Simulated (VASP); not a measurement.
# Ag (Im-3m) in VASP: notebook

Ag is run at these levels: LDA; tasks: single point, relaxation of cell and atoms.

Program: VASP 6.6.1. These are calculated values, not measurements. Logs are shortened: lines on timing, memory, paths and dates and some standing lists are left out, and cuts for length are marked.

### 1 The cell of the first run

The structure is cubic, space group Im-3m (No. 229). The conventional cell has a = 3.184 Å, b = 3.184 Å, c = 3.184 Å, α = 90.00°, β = 90.00°, γ = 90.00°. Ag (site symmetry m-3m) has 14 Ag at 2.76 to 3.18 Å within 3.6 Å.

This isn't the form of Ag at room conditions, which is fcc.

### 2 Single point, LDA

File INCAR:

```
SYSTEM = Ag
ALGO = Normal
EDIFF = 1E-6
ENCUT = 520
GGA = CA
ISIF = 2
ISMEAR = 0
LASPH = .TRUE.
LCHARG = .FALSE.
LREAL = .FALSE.
LWAVE = .FALSE.
NBANDS = 12
NELM = 60
PREC = Accurate
SIGMA = 0.1
```

File KPOINTS:

```
k-points
0
G
  8 8 8
  0 0 0
```

File POSCAR:

```
Ag
1.0
    1.5918570691      1.5918570691      1.5918570691
   -1.5918570691      1.5918570691      1.5918570691
   -1.5918570691     -1.5918570691      1.5918570691
Ag
1
Direct
    0.0000000000      0.0000000000      0.0000000000
```

Potentials or basis: VASP PAW LDA potentials, release 64 (Ag).

The run is started by

```bash
$ cat potpaw_LDA.64/Ag/POTCAR > POTCAR
$ mpirun -np 1 vasp_std > vasp.out
```

OUTCAR:

```text
SYSTEM = Ag
   EDIFF = 1E-6
   ENCUT = 520
   GGA = CA
   ISIF = 2
   ISMEAR = 0
   LASPH = .TRUE.
   LREAL = .FALSE.
   NELM = 60
   PREC = Accurate

 ion  position               nearest neighbor table
   1  0.000  0.000  0.000-

  LATTYP: Found a body centered cubic cell.
 ALAT       =     3.1837141382

  Lattice vectors:

 A1 = (   1.5918570691,  -1.5918570691,  -1.5918570691)
 A2 = (   1.5918570691,   1.5918570691,   1.5918570691)
 A3 = (  -1.5918570691,  -1.5918570691,   1.5918570691)

Analysis of symmetry for initial positions (statically):
=====================================================================
 Subroutine PRICEL returns:
 Original cell was already a primitive cell.

 Routine SETGRP: Setting up the symmetry group for a
 body centered cubic supercell.

 Subroutine GETGRP returns: Found 48 space group operations
 (whereof 48 operations were pure point group operations)
 out of a pool of 48 trial point group operations.

The static configuration has the point symmetry O_h .

Analysis of symmetry for dynamics (positions and initial velocities):
=====================================================================
 Subroutine PRICEL returns:
 Original cell was already a primitive cell.

 Routine SETGRP: Setting up the symmetry group for a
 body centered cubic supercell.

 Subroutine GETGRP returns: Found 48 space group operations
 (whereof 48 operations were pure point group operations)
 out of a pool of 48 trial point group operations.

The dynamic configuration has the point symmetry O_h .

 Subroutine INISYM returns: Found 48 space group operations
 (whereof 48 operations are pure point group operations),
 and found     1 'primitive' translations

----------------------------------------------------------------------------------------

                                     Primitive cell

  volume of cell :      16.1351

  direct lattice vectors                    reciprocal lattice vectors
     1.591857069  1.591857069  1.591857069     0.314098552  0.000000000  0.314098552
    -1.591857069  1.591857069  1.591857069    -0.314098552  0.314098552  0.000000000
    -1.591857069 -1.591857069  1.591857069     0.000000000 -0.314098552  0.314098552

  length of vectors
     2.757177322  2.757177322  2.757177322     0.444202432  0.444202432  0.444202432

  position of ions in fractional coordinates (direct lattice)
     0.000000000  0.000000000  0.000000000

  ion indices of the primitive-cell ions
   primitive index   ion index
                 1           1

----------------------------------------------------------------------------------------

 KPOINTS: k-points

Automatic generation of k-mesh.
 Grid dimensions read from file:
 generate k-points for:    8    8    8

 Generating k-lattice:

  Cartesian coordinates                     Fractional coordinates (reciprocal lattice)
     0.039262319  0.000000000  0.039262319     0.125000000  0.000000000  0.000000000
    -0.039262319  0.039262319  0.000000000     0.000000000  0.125000000  0.000000000
     0.000000000 -0.039262319  0.039262319     0.000000000  0.000000000  0.125000000

  Length of vectors
     0.055525304  0.055525304  0.055525304

  Shift w.r.t. Gamma in fractional coordinates (k-lattice)
     0.000000000  0.000000000  0.000000000

 Subroutine IBZKPT returns following result:
 ===========================================

 Found     29 irreducible k-points:

 Following reciprocal coordinates:
            Coordinates               Weight
  0.000000  0.000000  0.000000      1.000000
  0.125000  0.000000  0.000000     12.000000
  0.250000  0.000000  0.000000     12.000000
  0.375000  0.000000  0.000000     12.000000
  0.500000  0.000000  0.000000      6.000000
  0.250000  0.125000  0.000000     24.000000
[... 16 lines left out ...]
  0.375000  0.250000  0.250000     24.000000
  0.500000  0.250000  0.250000     12.000000
 [... further k-points ...]
   k-points           NKPTS =     29   k-points in BZ     NKDIM =     29   number of bands    NBANDS=     12
   number of dos      NEDOS =    301   number of ions     NIONS =      1
   total plane-waves  NPLWV =  13824
   dimension x,y,z NGX =    24 NGY =   24 NGZ =   24
   dimension x,y,z NGXF=    48 NGYF=   48 NGZF=   48
   ions per type =               1
   NGX,Y,Z   is equivalent  to a cutoff of  14.47, 14.47, 14.47 a.u.
   NGXF,Y,Z  is equivalent  to a cutoff of  28.94, 28.94, 28.94 a.u.
 SYSTEM =  Ag
   PREC   = accura    normal or accurate (medium, high low for compatibility)
   ISTART =      0    job   : 0-new  1-cont  2-samecut
   ICHARG =      2    charge: 1-file 2-atom 10-const
   ISPIN  =      1    spin polarized calculation?
   LNONCOLLINEAR =      F non collinear calculations
   LSORBIT =      F    spin-orbit coupling
   LASPH  =      T    aspherical Exc in radial PAW
   ENCUT  =  520.0 eV  38.22 Ry    6.18 a.u.   5.13  5.13  5.13*2*pi/ulx,y,z
   NELM   =     60;   NELMIN=  2; NELMDL= -5     # of ELM steps
[... 14 lines left out ...]
   EFERMI =   0.00;   METHOD = LEGACY
   ISMEAR =     0;   SIGMA  =   0.10  broadening in eV -4-tet -1-fermi 0-gaus
   EFERMI_NEDOS =   21; number of points for ismear=-14 and -15
   IALGO  =     38    algorithm
   IMIX   =      4    mixing-type and parameters
     AMIX     =   0.40;   BMIX     =  1.00
     AMIX_MAG =   1.60;   BMIX_MAG =  1.00
  volume/ion in A,a.u.               =      16.14       108.89
  Fermi-wavevector in a.u.,A,eV,Ry     =   1.440837  2.722788 28.245866  2.076013
  Thomas-Fermi vector in A             =   2.559537
   LORBIT       =      0    0 simple, 1 ext, 2 COOP (PROOUT), +10 PAW based schemes
   GGA     = CA    functional components
   LHFCALC =     F    Hartree Fock is set to
   AEXX    =    0.0000 exact exchange contribution
   IVDW    =     0    specifies the selected vdW correction
   LEPSILON=     F    determine dielectric tensor
   LRPA    =     F    only Hartree local field effects (RPA)
 non-spin polarized calculation
 Gauss-broadening in eV      SIGMA  =   0.10
  energy-cutoff  :      520.00
  volume of cell :       16.14
 maximum number of plane-waves:       466
 NGX is ok and might be reduce to    24
   NGX = 11   NGY = 11   NGZ = 11

 number of electron      11.0000000 magnetization

 Free energy of the ion-electron system (eV)
  ---------------------------------------------------
  ext. energy  EPLUGINS =         0.00000000
  ---------------------------------------------------
  free energy    TOTEN  =        -3.69542821 eV

  energy without entropy =       -3.69001847  energy(sigma->0) =       -3.69272334

 E-fermi :   9.0921     XC(G=0): -12.9133

 val. band max:        9.0882819110   @ k =   0.5000   0.1250   0.0000
 cond. band min:       9.2908169281   @ k =   0.5000   0.2500   0.0000
 fundamental gap:      0.2025350171
 Fermi energy:         9.0920962687

 k-point     1 :       0.0000    0.0000    0.0000
  band No.  band energies     occupation
      1       0.7114      2.00000
      2       3.8314      2.00000
      3       3.8314      2.00000
      4       3.8314      2.00000
      5       5.3206      2.00000
      6       5.3206      2.00000
      7      27.1019      0.00000
      8      27.1019      0.00000
      9      27.1019      0.00000
     10      34.0719      0.00000
     11      34.0719      0.00000
     12      34.1702      0.00000

 k-point     2 :       0.1250    0.0000    0.0000
  band No.  band energies     occupation
      1       1.2336      2.00000
      2       3.6944      2.00000
      3       3.8543      2.00000
      4       4.1524      2.00000
      5       5.1874      2.00000
      6       5.3317      2.00000
      7      25.8219      0.00000
      8      26.8173      0.00000
      9      27.5382      0.00000
     10      31.1139      0.00000
     11      31.2539      0.00000
     12      31.6111      0.00000

 k-point     3 :       0.2500    0.0000    0.0000
  band No.  band energies     occupation
      1       2.2542      2.00000
      2       3.3776      2.00000
      3       4.2955      2.00000
      4       5.0003      2.00000
      5       5.0866      2.00000
      6       5.3718      2.00000
      7      21.4285      0.00000
      8      24.9570      0.00000
      9      27.8842      0.00000
     10      28.5366      0.00000
     11      30.3126      0.00000
     12      32.1821      0.00000
[... 286 lines left out ...]
 k-point    23 :       0.3750    0.2500    0.2500
  band No.  band energies     occupation
      1       3.0324      2.00000
      2       3.3519      2.00000
      3       4.3716      2.00000
      4       4.8209      2.00000
      5       5.8078      2.00000
      6       9.3722      0.00007
      7      17.8284      0.00000
      8      20.3283      0.00000
      9      22.9594      0.00000
     10      25.4130      0.00000
     11      32.9850      0.00000
     12      34.8045      0.00000

 k-point    24 :       0.5000    0.2500    0.2500
  band No.  band energies     occupation
      1       2.7789      2.00000
      2       3.3315      2.00000
      3       4.3055      2.00000
      4       4.9478      2.00000
      5       6.3136      2.00000
      6      12.3885      0.00000
      7      13.9402      0.00000
      8      19.3937      0.00000
      9      22.7631      0.00000
     10      27.4100      0.00000
     11      30.1852      0.00000
     12      34.4268      0.00000

 [... further k-points ...]
[... 5 lines left out ...]
  --------------------------------------------------------------------------------------
  -------------------------------------------------------------------------------------
  Total        0.0060024      0.0060024      0.0060024      0.0000000      0.0000000      0.0000000
  in kB        0.5960200      0.5960200      0.5960200      0.0000000      0.0000000      0.0000000
  external PRESSURE =       0.5960200 kB  Pullay stress =       0.0000000 kB

 VOLUME and BASIS-vectors are now :
 -----------------------------------------------------------------------------
  energy-cutoff  :      520.00
  volume of cell :       16.14
      direct lattice vectors                 reciprocal lattice vectors
     1.591857069  1.591857069  1.591857069     0.314098552  0.000000000  0.314098552
    -1.591857069  1.591857069  1.591857069    -0.314098552  0.314098552  0.000000000
    -1.591857069 -1.591857069  1.591857069     0.000000000 -0.314098552  0.314098552

 POSITION                                       TOTAL-FORCE (eV/Angst)
 -----------------------------------------------------------------------------------
      0.00000      0.00000      0.00000         0.000000      0.000000      0.000000
 -----------------------------------------------------------------------------------
    total drift:                                0.000000     -0.000000      0.000000

  FREE ENERGIE OF THE ION-ELECTRON SYSTEM (eV)
  ---------------------------------------------------
  free  energy   TOTEN  =        -3.6954282123 eV

  energy  without entropy=       -3.6900184662  energy(sigma->0) =       -3.69272334
```

Run time: 8.4 s. Hardware: 1 thread of Intel Xeon 8259CL, shared host; peak memory 0.13 GiB.

Results:

| Item | Value |
| --- | --- |
| Free energy | -3.6954 eV |
| Pressure | 0.1 GPa |
| Band gap on the k mesh | zero (an odd number of electrons rules out a gap without spin polarisation) |

### 3 Relaxation of cell and atoms, LDA

This run uses another cell than the first one, of 18.15 Å³/atom.

File INCAR:

```
SYSTEM = Ag
  PREC = Accurate
  ENCUT = 600
  EDIFF = 1E-6
  ISMEAR = 0
  SIGMA = 0.1
  LREAL = .False.
  LASPH = .True.
  NELM = 100
  ALGO = Normal
  ISIF = 3
  LWAVE = .False.
  LCHARG = .False.
  IBRION = 2
  NSW = 100
  EDIFFG = -0.05
```

File KPOINTS:

```
Automatic mesh
0
Gamma
  8 8 8
  0 0 0
```

File POSCAR:

```
Ag
1.0
    1.6556540000      1.6556540000      1.6556540000
   -1.6556540000      1.6556540000      1.6556540000
   -1.6556540000     -1.6556540000      1.6556540000
Ag
1
Direct
    0.0000000000      0.0000000000      0.0000000000
```

Potentials or basis: VASP PAW LDA potentials, release 64 (Ag).

The run is started by

```bash
$ cat potpaw_LDA.64/Ag/POTCAR > POTCAR
$ mpirun -np 1 vasp_std > vasp.out
```

Run time: 16 s. Hardware: 1 thread of Intel Xeon 8259CL, shared host; peak memory 0.14 GiB.

The run converged. Its results:

* Free energy: -3.6960 eV
* Relaxed volume: 16.16 Å³/atom
* Relaxed cell: a = 2.759 Å, b = 2.759 Å, c = 2.759 Å, α = 70.53°, β = 109.47°, γ = 70.53°
* Space group after relaxing (to 0.1 Å): Im-3m (No. 229)
* Energy gained by relaxing: 81.5 meV/atom
* Ionic steps: 3
* Pressure after relaxing: -0.1 GPa
* Band gap on the k mesh: zero (an odd number of electrons rules out a gap without spin polarisation)

Step by step:
```tsv
step	energy change (eV)	largest force (eV/Å)	pressure (GPa)	volume (Å³)
1	0.0000	0.0000	-11.34	18.15
2	-0.0395	0.0000	12.52	14.98
3	-0.0815	0.0000	-0.13	16.16
```

Final structure:
```xyz
1
Lattice="1.5927 1.5927 1.5927 -1.5927 1.5927 1.5927 -1.5927 -1.5927 1.5927" Properties=species:S:1:pos:R:3 pbc="T T T"
Ag    0.0000    0.0000    0.0000
```

Levels at points of the mesh, in eV from the Fermi level:
```tsv
k point	band 3	band 4	band 5	band 6	band 7	band 8	band 9
(0.00, 0.00, 0.00)	-5.25	-5.25	-3.77	-3.77	18.01	18.01	18.01
(0.50, 0.00, 0.00)	-3.83	-3.63	-2.64	-0.38	4.32	13.37	14.71
(0.50, 0.50, 0.50)	-2.91	-2.91	-2.91	6.84	6.84	6.84	13.38
```

### 4 Single point, LDA

File INCAR:

```
  PREC = Accurate
  ENCUT = 520
  EDIFF = 1E-6
  ISMEAR = 0
  SIGMA = 0.1
  LREAL = False
  LASPH = True
  NELM = 80
  ALGO = Normal
  ISIF = 2
  LWAVE = False
  LCHARG = False
  NBANDS = 12
```

File KPOINTS:

```
regular mesh
0
Gamma
  16 16 16
```

File POSCAR:

```
Ag
1.0
    1.5910564041      1.5910564041      1.5910564041
   -1.5910564041      1.5910564041      1.5910564041
   -1.5910564041     -1.5910564041      1.5910564041
Ag
1
Direct
    0.0000000000      0.0000000000      0.0000000000
```

The run is started by

```bash
$ cat potpaw_LDA.64/Ag/POTCAR > POTCAR
$ mpirun -np 1 vasp_std > vasp.out
```

Wall time 25 s (1 thread of Intel Xeon 8259CL, shared host); peak memory 0.14 GiB.

Results (log left out):

```yaml
Free_energy: -3.7360 eV
Pressure: 0.2 GPa
Band_gap_on_the_k_mesh: zero (an odd number of electrons rules out a gap without spin polarisation)
```

Levels at points of the mesh, in eV from the Fermi level:
| k point | band 3 | band 4 | band 5 | band 6 | band 7 | band 8 |
| --- | --- | --- | --- | --- | --- | --- |
| (0.00, 0.00, 0.00) | -5.15 | -5.15 | -3.65 | -3.65 | 18.13 | 18.13 |
| (0.50, 0.00, 0.00) | -3.72 | -3.51 | -2.52 | -0.27 | 4.46 | 13.50 |
| (0.50, 0.50, 0.50) | -2.79 | -2.79 | -2.79 | 6.96 | 6.96 | 6.96 |

### 5 Relaxation of cell and atoms, LDA

File INCAR:

```
ALGO = Fast
EDIFF = 1E-7
EDIFFG = -0.005
ENCUT = 600
GGA = CA
IBRION = 2
ISIF = 3
ISMEAR = 0
LASPH = T
LCHARG = F
LREAL = F
LWAVE = F
NELM = 80
NSW = 100
PREC = Accurate
SIGMA = 0.1
```

File KPOINTS:

```
k-points
0
Gamma
  16 16 16
```

File POSCAR:

```
Ag
1.0
    1.5918570691      1.5918570691      1.5918570691
   -1.5918570691      1.5918570691      1.5918570691
   -1.5918570691     -1.5918570691      1.5918570691
Ag
1
Direct
    0.0000000000      0.0000000000      0.0000000000
```

The run is started by

```bash
$ cat potpaw_LDA.64/Ag/POTCAR > POTCAR
$ mpirun -np 1 vasp_std > vasp.out
```

It took 47 s on 1 thread of Intel Xeon 8259CL, shared host; peak memory 0.15 GiB.

Results (log left out):

- Free energy: -3.7359 eV
- Relaxed volume: 16.13 Å³/atom
- Relaxed cell: a = 2.757 Å, b = 2.757 Å, c = 2.757 Å, α = 70.53°, β = 109.47°, γ = 70.53°
- Space group after relaxing (to 0.1 Å): Im-3m (No. 229)
- Energy gained by relaxing: 0.0 meV/atom
- Ionic steps: 3
- Pressure after relaxing: 0.0 GPa
- Band gap on the k mesh: zero (an odd number of electrons rules out a gap without spin polarisation)

Final structure:
```
Ag
1.0
     1.59158    1.59158    1.59158
    -1.59158    1.59158    1.59158
    -1.59158   -1.59158    1.59158
Ag
1
Direct
  0.00000 0.00000 0.00000
```

Levels at points of the mesh, in eV from the Fermi level:
| k point | band 3 | band 4 | band 5 | band 6 | band 7 | band 8 |
| --- | --- | --- | --- | --- | --- | --- |
| (0.00, 0.00, 0.00) | -5.14 | -5.14 | -3.65 | -3.65 | 18.13 | 18.13 |
| (0.50, 0.00, 0.00) | -3.71 | -3.51 | -2.52 | -0.27 | 4.46 | 13.49 |
| (0.50, 0.50, 0.50) | -2.79 | -2.79 | -2.79 | 6.96 | 6.96 | 6.96 |

### 6 Single point, LDA

File INCAR:

```
SYSTEM = Ag
  PREC = Accurate
  ENCUT = 520
  EDIFF = 1E-7
  ISMEAR = 1
  SIGMA = 0.15
  LREAL = .FALSE.
  LASPH = .TRUE.
  NELM = 80
  ALGO = Fast
  ISIF = 2
  LWAVE = .FALSE.
  LCHARG = .TRUE.
  LELF = .TRUE.
  LVHAR = .TRUE.
  NBANDS = 12
```

File KPOINTS:

```
Automatic mesh
0
G
  16 16 16
  0 0 0
```

File POSCAR:

```
Ag
1.0
    1.5909765466      1.5909765466      1.5909765466
   -1.5909765466      1.5909765466      1.5909765466
   -1.5909765466     -1.5909765466      1.5909765466
Ag
1
Direct
    0.0000000000      0.0000000000      0.0000000000
```

Potentials or basis: VASP PAW LDA potentials, release 64 (Ag).

The run is started by

```bash
$ cat potpaw_LDA.64/Ag/POTCAR > POTCAR
$ mpirun -np 1 vasp_std > vasp.out
```

It took 33 s on 1 thread of Intel Xeon 8259CL, shared host; peak memory 0.14 GiB.

The run converged. Its results:

* Free energy: -3.7348 eV
* Pressure: 0.2 GPa
* Band gap on the k mesh: zero (an odd number of electrons rules out a gap without spin polarisation)

Levels at points of the mesh, in eV from the Fermi level:
| k point | band 2 | band 3 | band 4 | band 5 | band 6 | band 7 | band 8 | band 9 |
| --- | --- | --- | --- | --- | --- | --- | --- | --- |
| (0.00, 0.00, 0.00) | -5.15 | -5.15 | -5.15 | -3.65 | -3.65 | 18.13 | 18.13 | 18.13 |
| (0.50, 0.00, 0.00) | -6.02 | -3.72 | -3.51 | -2.52 | -0.27 | 4.46 | 13.50 | 14.86 |
| (0.50, 0.50, 0.50) | -6.75 | -2.79 | -2.79 | -2.79 | 6.97 | 6.97 | 6.97 | 13.55 |

### 7 Relaxation of cell and atoms, LDA

File INCAR:

```
SYSTEM = Ag
  PREC = Accurate
  ENCUT = 600
  EDIFF = 1E-6
  ISMEAR = 1
  SIGMA = 0.15
  LREAL = .False.
  LASPH = .True.
  NELM = 100
  ALGO = Normal
  ISIF = 3
  LWAVE = .False.
  LCHARG = .False.
  GGA = CA
  IBRION = 2
  NSW = 80
  EDIFFG = -0.001
```

File KPOINTS:

```
regular mesh
0
Gamma
  16 16 16
  0 0 0
```

File POSCAR:

```
Ag
1.0
    1.5910564041      1.5910564041      1.5910564041
   -1.5910564041      1.5910564041      1.5910564041
   -1.5910564041     -1.5910564041      1.5910564041
Ag
1
Direct
    0.0000000000      0.0000000000      0.0000000000
```

The run is started by

```bash
$ cat potpaw_LDA.64/Ag/POTCAR > POTCAR
$ mpirun -np 1 vasp_std > vasp.out
```

It took 61 s on 1 thread of Intel Xeon 8259CL, shared host; peak memory 0.15 GiB.

Results (log left out):

| Property | Result |
| --- | --- |
| Free energy | -3.7346 eV |
| Relaxed volume | 16.13 Å³/atom |
| Relaxed cell | a = 2.757 Å, b = 2.757 Å, c = 2.757 Å, α = 70.53°, β = 109.47°, γ = 70.53° |
| Space group after relaxing (to 0.1 Å) | Im-3m (No. 229) |
| Energy gained by relaxing | 0.0 meV/atom |
| Ionic steps | 6 |
| Pressure after relaxing | 0.0 GPa |
| Band gap on the k mesh | zero (an odd number of electrons rules out a gap without spin polarisation) |

Final structure:
```xyz
1
Lattice="1.5915 1.5915 1.5915 -1.5915 1.5915 1.5915 -1.5915 -1.5915 1.5915" Properties=species:S:1:pos:R:3 pbc="T T T"
Ag    0.0000    0.0000    0.0000
```

Levels at points of the mesh, in eV from the Fermi level:
```csv
k point,band 1,band 2,band 3,band 4,band 5,band 6,band 7,band 8,band 9
"(0.00, 0.00, 0.00)",-8.27,-5.14,-5.14,-5.14,-3.65,-3.65,18.13,18.13,18.13
"(0.50, 0.00, 0.00)",-6.80,-6.02,-3.71,-3.51,-2.52,-0.27,4.46,13.49,14.85
"(0.50, 0.50, 0.50)",-6.75,-6.75,-2.79,-2.79,-2.79,6.96,6.96,6.96,13.54
```

### 8 Overview

```tsv
task	cell	k mesh	cutoff (eV)	smearing	gap on the mesh (eV)	pressure (GPa)	relaxed volume (Å³/atom)
single point	a = 2.757 Å, angles 70.5, 109.5, 70.5°, 1 atom	8 × 8 × 8	520	gaussian 0.1 eV	none	0.1	-
relaxation of cell and atoms	relaxed from a = 2.868 Å, angles 70.5, 109.5, 70.5°, 1 atom	8 × 8 × 8	600	gaussian 0.1 eV	none	-0.1	16.16
single point	a = 2.756 Å, angles 70.5, 109.5, 70.5°, 1 atom	16 × 16 × 16	520	gaussian 0.1 eV	none	0.2	-
relaxation of cell and atoms	relaxed from a = 2.757 Å, angles 70.5, 109.5, 70.5°, 1 atom	16 × 16 × 16	600	gaussian 0.1 eV	none	0.0	16.13
single point	a = 2.756 Å, angles 70.5, 109.5, 70.5°, 1 atom	16 × 16 × 16	520	methfessel-paxton 0.15 eV	none	0.2	-
relaxation of cell and atoms	relaxed from a = 2.756 Å, angles 70.5, 109.5, 70.5°, 1 atom	16 × 16 × 16	600	methfessel-paxton 0.15 eV	none	0.0	16.13
```

Alike in all rows: level LDA; potentials or basis VASP PAW LDA potentials, release 64 (Ag); no spin polarisation.

Absolute energies hang on the potentials; compare differences alone.

The gap in the log of VASP goes by the Fermi energy; the results here count the filled bands.